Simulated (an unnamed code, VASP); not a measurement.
# VSe2: VASP beside the unnamed code

Wanted: the spread between two codes on one cell, functional and k mesh. The cell is taken from a series of runs on this material, whose earlier steps may have relaxed, scaled, displaced or heated it; both programs get it as it stands. Other levels of theory on this material are compared in a session of their own.

Main program and level: unnamed code; plane waves, with VASP 6.6.1 beside it; PBEsol.

## Step 1: Set-up

The cell holds 3 atoms: 2 Se and 1 V. Its edges and angles: a = 3.339 Å, b = 3.339 Å, c = 18.200 Å, α = 90.0°, β = 90.0°, γ = 120.0°. Vacuum lies along c.

## Step 2: unnamed code: single point, PBEsol

The unnamed code runs on its default PAW (the set named soft_2) files.

With cell and atoms fixed, the geometry can't cause a difference; cores, projectors, grids and the points listed under the comparison can.

The input, input.yaml:

```yaml
crystal:
  lattice:
    - [3.3394796268, 0.0, 0.0]
    - [-1.6697398134, 2.8920741922, 0.0]
    - [0.0, 0.0, 18.2]
  atoms:
    - { symbol: Se, position: [0.3333333333, 0.6666666667, 0.5878237791] }
    - { symbol: Se, position: [0.3333333333, 0.6666666667, 0.4121762209] }
    - { symbol: V, position: [0.0, 0.0, 0.5], spin: 2.0 }
magnetization:
  spin_polarized: true
kpoints:
  mp_grid: { grid: [9, 9, 1] }
scf:
  occupations: { method: gaussian, width: 0.02 }
hamiltonian:
  xc: pbesol
  pseudopotentials: { kind: paw }
output:
  optics:
    e_range: [0, 12]
    de: 0.05
    sigma: 0.1
    nscf_kmesh: { grid: [18, 18, 1] }
    bands: { spectra_wanted_up_to: 12 }
```

On the command line:

```console
$ dft run input.yaml --threads 4 --pin off --max-ram 8192MiB --backend cpu --events-out ev --progress --plain --runs-dir out
```

Numbers of over 12 decimals in the logs are rounded to 6 here.

Log:

```text
Engine: dft, x86_64-unknown-linux-gnu
Pseudopotentials: kind: paw
Pseudopotential: Se, paw, valence charge 16, recommended cutoff 420 eV (normal), Se.paw
Pseudopotential: V, paw, valence charge 13, recommended cutoff 420 eV (normal), V.paw
Functional definition: PBEsol
  exchange = pbesol_x
  correlation = pbesol_c
Crystal: 3 atoms, lattice volume = 175.776 Å³
Basis set: ecut = 420 eV, 3493 PW (Γ)
Bands: 29, of which v1, the nominal top of the filled ones, is band 23 counted from 1 (22 counted from 0)
Symmetry: 12 space group operations
Space group: P-6m2 (ITA 187), of the structure as read, at distance tolerance 5.6e-5 Å
Magnetic group: BNS 187.209 (UNI 1439), of the structure as read, at distance tolerance 5.6e-5 Å
k-points: 12 of 81 (time reversal used)
Non-local potential: Se, projectors of the file, l = 0: 2, l = 1: 2, l = 2: 3, l = 3: 1
Non-local potential: V, projectors of the file, l = 0: 3, l = 1: 2, l = 2: 3, l = 3: 1
PAW form: soft (Blöchl's): semilocal exchange-correlation on the pseudo side does not see the compensation charge
PAW frozen core: Se, regenerated for the run's functional, and the local potential with it (the file was generated under x = pbe(κ = 0.804, μ = 0.219515), c = pbe(β = 0.066725))
PAW frozen core: V, regenerated for the run's functional, and the local potential with it (the file was generated under x = pbe(κ = 0.804, μ = 0.219515), c = pbe(β = 0.066725))
PAW one-centre angular grid: Se, 590 points (default); XC on 64 Gauss nodes
PAW one-centre angular grid: V, 590 points (default); XC on 64 Gauss nodes
Initial density: superposition of atomic densities (neutral atoms: chi_scale 0, normalization atom)
Starting moments: Σ|m| = 2 μB on 1 of 3 sites
Initial wavefunctions: pseudopotential atomic-orbital guess
Functional: x = pbesol(κ = 0.804, μ = 0.123457), c = pbesol(β = 0.046)
SCF iter   1: F=—  HF=-13736.688896 eV  |F-HF|=—  |Δ(HF+E_count)|=         —  Δρ=3.74e-2 (↑3.74e-2 ↓1.75e-2)  dr2=1.85e0  dr2_m=1.00e0  M=0.778 μB ∫|m|=0.948 μB  β_m=0.30  ethr=3.10e-3  ⟨swp⟩=9.0  Hψ=3398  notcnv=0
Mixer restart at iter 1: flushing history
preconditioner: auto → Resta (q_TF=auto, 2.174 Å⁻¹)  ε∞=2.7  [insulator: Δε(μ)=0.159 eV  Ē_g=8.754 eV  σ=0.020 eV  W_gap=0.50  n_scr=18 (ndim 8)  ℏωp=11.5 eV  f_vac=0.631  D(μ)=2.09/eV (n_scr^D=8)  ε∞_Penn≈2.7  vacuum switching on, ρ_ref=5.6e-3 e/Å³]
spin=Collinear: Resta preconditioning applied to the charge; magnetization (m = ρ↑ − ρ↓) channel mixes plain (no charge-response kernel on spin).
SCF iter   2: F=—  HF=-13735.742546 eV  |F-HF|=—  |Δ(HF+E_count)|=   9.46e-1  Δρ=1.78e-2 (↑1.78e-2 ↓1.68e-2)  dr2=5.77e-1  dr2_m=4.13e-1  M=0.781 μB ∫|m|=1.012 μB  β_m=0.44  ethr=3.10e-3  ⟨swp⟩=2.0  Hψ=1092  notcnv=0  defer=43
SCF iter   3: F=—  HF=-13735.728597 eV  |F-HF|=—  |Δ(HF+E_count)|=   1.39e-2  Δρ=4.61e-3 (↑4.16e-3 ↓4.61e-3)  dr2=5.75e-2  dr2_m=1.83e-2  M=0.986 μB ∫|m|=1.234 μB  β_m=0.49  ethr=1.28e-3  ⟨swp⟩=2.5  Hψ=963  notcnv=0  defer=46
SCF iter   4: F=—  HF=-13735.772623 eV  |F-HF|=—  |Δ(HF+E_count)|=   4.40e-2  Δρ=2.12e-3 (↑1.63e-3 ↓2.12e-3)  dr2=3.15e-2  dr2_m=1.50e-3  M=1.000 μB ∫|m|=1.274 μB  β_m=0.68  ethr=1.28e-4  ⟨swp⟩=2.5  Hψ=1119  notcnv=0  defer=46
SCF iter   5: F=—  HF=-13735.794964 eV  |F-HF|=—  |Δ(HF+E_count)|=   2.23e-2  Δρ=4.66e-4 (↑4.66e-4 ↓3.14e-4)  dr2=5.03e-4  dr2_m=1.46e-4  M=1.000 μB ∫|m|=1.290 μB  β_m=0.70  ethr=7.00e-5  ⟨swp⟩=3.0  Hψ=1087  notcnv=0  defer=46
SCF iter   6: F=—  HF=-13735.795036 eV  |F-HF|=—  |Δ(HF+E_count)|=         —  Δρ=2.23e-4 (↑2.23e-4 ↓1.36e-4)  dr2=2.11e-4  dr2_m=1.15e-5  M=1.000 μB ∫|m|=1.292 μB  β_m=0.70  ethr=1.12e-6  ⟨swp⟩=2.0  Hψ=1032  notcnv=0  defer=46
SCF iter   7: F=—  HF=-13735.795188 eV  |F-HF|=—  |Δ(HF+E_count)|=   1.52e-4  Δρ=7.33e-5 (↑7.33e-5 ↓7.33e-5)  dr2=4.70e-5  dr2_m=6.26e-7  M=1.000 μB ∫|m|=1.293 μB  β_m=0.85  ethr=4.68e-7  ⟨swp⟩=2.0  Hψ=795  notcnv=0  defer=46
SCF iter   8: F=—  HF=-13735.795223 eV  |F-HF|=—  |Δ(HF+E_count)|=   3.47e-5  Δρ=2.35e-5 (↑2.35e-5 ↓1.57e-5)  dr2=6.45e-7  dr2_m=5.11e-7  M=1.000 μB ∫|m|=1.294 μB  β_m=0.93  ethr=1.04e-7  ⟨swp⟩=2.0  Hψ=928  notcnv=0  defer=46
SCF iter   9: F=—  HF=-13735.795223 eV  |F-HF|=—  |Δ(HF+E_count)|=   5.49e-7  Δρ=1.02e-5 (↑1.02e-5 ↓2.54e-6)  dr2=2.41e-7  dr2_m=4.81e-8  M=1.000 μB ∫|m|=1.294 μB  β_m=0.79  ethr=1.43e-9  ⟨swp⟩=2.8  Hψ=1288  notcnv=0  defer=46
SCF iter  10: F=—  HF=-13735.795223 eV  |F-HF|=—  |Δ(HF+E_count)|=   6.10e-8  Δρ=2.79e-6 (↑2.79e-6 ↓1.22e-6)  dr2=4.72e-8  dr2_m=1.40e-9  M=1.000 μB ∫|m|=1.294 μB  β_m=0.88  ethr=5.36e-10  ⟨swp⟩=2.0  Hψ=1212  notcnv=0  defer=46
SCF iter  11: F=—  HF=-13735.795223 eV  |F-HF|=—  |Δ(HF+E_count)|=   7.48e-9  Δρ=4.71e-7 (↑4.68e-7 ↓4.71e-7)  dr2=3.17e-10  dr2_m=3.04e-10  M=1.000 μB ∫|m|=1.294 μB  β_m=0.91  ethr=1.05e-10  ⟨swp⟩=2.0  Hψ=864  notcnv=0  defer=46
SCF iter  12: F=—  HF=-13735.795223 eV  |F-HF|=—  |Δ(HF+E_count)|=  2.40e-10  Δρ=1.71e-7 (↑1.71e-7 ↓4.91e-8)  dr2=6.94e-11  dr2_m=9.33e-12  M=1.000 μB ∫|m|=1.294 μB  β_m=0.91  ethr=1.00e-12  ⟨swp⟩=2.5  Hψ=1088  notcnv=0  defer=46
SCF iter  13: F=—  HF=-13735.795223 eV  |F-HF|=—  |Δ(HF+E_count)|=  1.27e-11  Δρ=1.06e-7 (↑1.06e-7 ↓5.81e-8)  dr2=5.40e-11  dr2_m=1.16e-12  M=1.000 μB ∫|m|=1.294 μB  β_m=0.75  ethr=1.00e-12  ⟨swp⟩=2.0  Hψ=894  notcnv=0  defer=46
SCF iter  14: F=—  HF=-13735.795223 eV  |F-HF|=—  |Δ(HF+E_count)|=  9.09e-12  Δρ=4.93e-8 (↑4.93e-8 ↓2.63e-8)  dr2=1.09e-11  dr2_m=2.48e-13  M=1.000 μB ∫|m|=1.294 μB  β_m=0.87  ethr=1.00e-12  ⟨swp⟩=1.0  Hψ=696  notcnv=0  defer=46
SCF iter  15: F=—  HF=-13735.795223 eV  |F-HF|=—  |Δ(HF+E_count)|=  1.27e-11  Δρ=2.96e-9 (↑2.96e-9 ↓2.16e-9)  dr2=4.37e-14  dr2_m=1.35e-15  M=1.000 μB ∫|m|=1.294 μB  β_m=0.89  ethr=1.00e-12  ⟨swp⟩=1.0  Hψ=696  notcnv=0  defer=46
SCF iter  16: F=-13735.795223 eV  HF=-13735.795223 eV  |F-HF|=1.27e-11  |Δ(HF+E_count)|=  9.09e-12  Δρ=4.57e-9 (↑4.57e-9 ↓1.11e-9)  dr2=2.50e-14  dr2_m=9.09e-15  M=1.000 μB ∫|m|=1.294 μB  ethr=1.00e-12  ⟨swp⟩=9.4  Hψ=2416  notcnv=0
SCF 1 converged in 16 iterations: F = -13735.795223 eV  dr2 = 2.50e-14
  greatest PAW one-centre occupation: 1.000 electrons in one spin orbital (limit 2), on the Se atom at site 1 (counted from 0), in its partial waves of l = 2
NSCF: frozen V_eff on 37 k-points
output.optics: what the bands over the 51 summed would add to eps1, eps2 and the energy-loss function is held between a lower and an upper bound (8 Lanczos steps). eps1, eps2 and their loss function (loss_summed_bands) are given on every row as the summed bands alone make them. Along an axis, on a row where the two bounds hold the loss function to about 1 % of the greater of itself and 0.5 % of |1/eps|, its cell (loss_completed) is given, with the completed eps1 and eps2 that it is formed of (a cell that is left empty reads nan in the table and null in the record). The two bounds hold it so along every axis on all 241 rows up to 12.000 eV. [rest of the remark cut]
SCF converged after 16 iterations
Magnetization: 1.0000 μB (23.0000 up, 22.0000 down)
Absolute magnetization: 1.2878 μB (∫|ρ↑−ρ↓|, with the PAW one-centre terms)
Spin contamination: 0.0302 ħ² per cell (⟨S²⟩ above its minimum at these occupations)
Per-site moments (μB) at R_I (Å): [(-0.050936, 1.033083), (-0.050936, 1.033083), (0.914621, 1.033083)]
Free energy (F): -13735.795223 eV
Harris-Foulkes:  -13735.795223 eV  (|F-HF|=1.27e-11)
Internal energy: -13735.795223 eV  (E = F + TS)
E sigma→0 (E₀):  -13735.795223 eV
Fermi energy:    -0.102189 eV
--- Per-component energies (eV) ---
  E_band       = -1387.643327
  E_kinetic    = 572.317698
  E_local      = -36107.730351  (includes V_loc(G=0)·N_el)
  E_nonlocal   = -1228.952105
  E_hartree    = 17749.551275
  E_xc         = -335.818739
  E_vxc        = -360.529418  (∫ρ·V_xc dr)
  E_paw        = -4822.160344  (= ΣΔE_a)
  E_vpaw       = 238.149210  (= ΣTr[D̂ρ^β])
  E_aug_tail   = -0.000910  (compensation charges beyond the density's cutoff)
  E_ewald      = 10434.831672
  E_core_change = 2.166580  (= ΣΔE_core)
  E_smearing   = -0.000000  (= −TS)
  E_closure    = 0.000000  (closes the sum)
  Σ components = -13735.795223   (vs F -13735.795223, Δ=0.00e0)
--- Band table (eV; the first three rows and the last of 24) ---
  k-point 0 ↑: bands = [... 19 lower, -1.5658, -0.9056, -0.9056, -0.2039, 2.5078, 2.5078, 2.5823, 2.5823, ... 2 higher]
  k-point 1 ↑: bands = [... 19 lower, -1.7524, -1.1074, -0.8682, -0.2728, 1.9552, 1.9984, 2.3155, 2.6219, ... 2 higher]
  k-point 2 ↑: bands = [... 19 lower, -1.5446, -1.4906, -1.1144, -0.5582, 1.3025, 1.7414, 1.7575, 2.8316, ... 2 higher]
  k-point 11 ↓: bands = [... 19 lower, -3.1306, -3.0390, -1.3318, 0.7009, 1.6739, 2.3531, 2.5323, 3.4650, ... 2 higher]
```

It took 33 s on 4 threads of Intel Xeon Platinum 8488C (Sapphire Rapids), shared host; peak memory 1.6 GiB.

In the SCF lines HF is the Harris–Foulkes energy and dr2 the Hartree energy of the density residual, in eV; the loop may stop once dr2 is under the threshold and the program's other checks hold. Hψ counts applications of the Hamiltonian.

## Step 3: VASP: single point, PBEsol

The same cell, functional, mesh and smearing now go to VASP, with its own data sets.

Lines of VASP's logs that name or quote its potential files are left out.

The input, INCAR:

```
SYSTEM = VSe2
PREC = Accurate
ENCUT = 400
EDIFF = 1E-06
NELM = 200
ISMEAR = 0
SIGMA = 0.02
LREAL = .FALSE.
ALGO = Normal
GGA = PS
NBANDS = 21
ISPIN = 2
MAGMOM = -0.05 -0.05 0.91
LASPH = .TRUE.
LMAXMIX = 4
LORBIT = 11
LWAVE = .FALSE.
LCHARG = .FALSE.
ISIF = 2
GGA_COMPAT = .FALSE.
KPAR = 2
```

The input, POSCAR:

```
VSe2
1.0
    3.3394796268      0.0000000000      0.0000000000
   -1.6697398134      2.8920741922      0.0000000000
    0.0000000000      0.0000000000     18.2000000000
Se V
2 1
Direct
    0.3333333333      0.6666666667      0.5878237791
    0.3333333333      0.6666666667      0.4121762209
    0.0000000000      0.0000000000      0.5000000000
```

The input, KPOINTS:

```
Automatic mesh
0
Gamma
9 9 1
0 0 0
```

The projector-augmented-wave data sets are Se and V_sv (PBE family, release 64).

On the command line:

```console
$ mpirun -np 2 vasp_std
```

Log:

```text
[banner, memory and clock lines left out]
running    2 mpi-ranks, on    1 nodes
 distrk:  each k-point on    1 cores,    2 groups
 distr:  one band on    1 cores,    1 groups

 POSCAR found type information on POSCAR SeV
 POSCAR found :  2 types and       3 ions
|                                                                             |
|               ----> ADVICE to this user running VASP <----                  |
|                                                                             |
|     You enforced a specific xc type in the INCAR file but a different       |
|     [... a line on the potential file left out ...]
|     I HOPE YOU KNOW WHAT YOU ARE DOING!                                     |
|                                                                             |

 LDA part: xc-table for (Slater+PW92), standard interpolation
 POSCAR, INCAR and KPOINTS ok, starting setup
 FFT: planning ... GRIDC
 FFT: planning ... GRID_SOFT
 FFT: planning ... GRID
 WAVECAR not read
 entering main loop
       N       E                     dE             d eps       ncg     rms          rms(c)
DAV:   1     0.138694072636E+03    0.13869E+03   -0.11536E+04  1288   0.761E+02
DAV:   2    -0.110298760946E+02   -0.14972E+03   -0.14550E+03  1188   0.222E+02
DAV:   3    -0.221707993989E+02   -0.11141E+02   -0.10965E+02  1229   0.529E+01
DAV:   4    -0.224182007248E+02   -0.24740E+00   -0.24718E+00  1255   0.858E+00
DAV:   5    -0.224217689911E+02   -0.35683E-02   -0.35682E-02  1239   0.989E-01    0.202E+01
DAV:   6    -0.263709869083E+02   -0.39492E+01   -0.80986E+01  1088   0.492E+01    0.278E+01
DAV:   7    -0.211276944755E+02    0.52433E+01   -0.11478E+02  1202   0.634E+01    0.120E+01
DAV:   8    -0.196972942101E+02    0.14304E+01   -0.40488E+00  1063   0.122E+01    0.576E+00
DAV:   9    -0.193640195608E+02    0.33327E+00   -0.78815E-01  1089   0.536E+00    0.243E+00
DAV:  10    -0.193602338405E+02    0.37857E-02   -0.18932E-01  1101   0.236E+00    0.114E+00
DAV:  11    -0.193861940478E+02   -0.25960E-01   -0.11801E-01  1122   0.178E+00    0.804E-01
DAV:  12    -0.193640064369E+02    0.22188E-01   -0.17139E-02  1132   0.742E-01    0.673E-01
DAV:  13    -0.193708125761E+02   -0.68061E-02   -0.27830E-03  1089   0.324E-01    0.531E-01
DAV:  14    -0.193721650917E+02   -0.13525E-02   -0.27122E-02  1068   0.963E-01    0.376E-01
[...]
DAV:  24    -0.194322902425E+02   -0.15661E-04   -0.83882E-07   954   0.591E-03    0.350E-03
DAV:  25    -0.194323089621E+02   -0.18720E-04   -0.16998E-06   900   0.778E-03    0.162E-03
DAV:  26    -0.194323184648E+02   -0.95027E-05   -0.41416E-07   933   0.278E-03    0.283E-03
DAV:  27    -0.194323240186E+02   -0.55538E-05   -0.15488E-06   909   0.778E-03    0.173E-03
DAV:  28    -0.194323251255E+02   -0.11069E-05   -0.20752E-07   808   0.306E-03    0.715E-04
DAV:  29    -0.194323263521E+02   -0.12265E-05   -0.36555E-08   767   0.720E-04    0.289E-04
DAV:  30    -0.194323276891E+02   -0.13370E-05   -0.50731E-08   768   0.110E-03    0.423E-04
DAV:  31    -0.194323286645E+02   -0.97546E-06   -0.14219E-08   730   0.605E-04
   1 F= -.19432329E+02 E0= -.19432329E+02  d E =-.639314E-10  mag=     1.0000
```

[end of part 1 of 2]

[Lines on the potential files, build, host, timing and source positions are cut from VASP's logs without a mark.]

[Logs are printed without paths, hosts, clocks, repeated set-up lines and the standing remarks that a program may print on its own settings, such as how far it seeks lower states.]

[Hosts, paths, dates, database ids (printed as entryN), source tags and the programs' standing remarks are cut or masked in the printed files.]

[VASP runs that did not converge can be left out without a line of their own.]
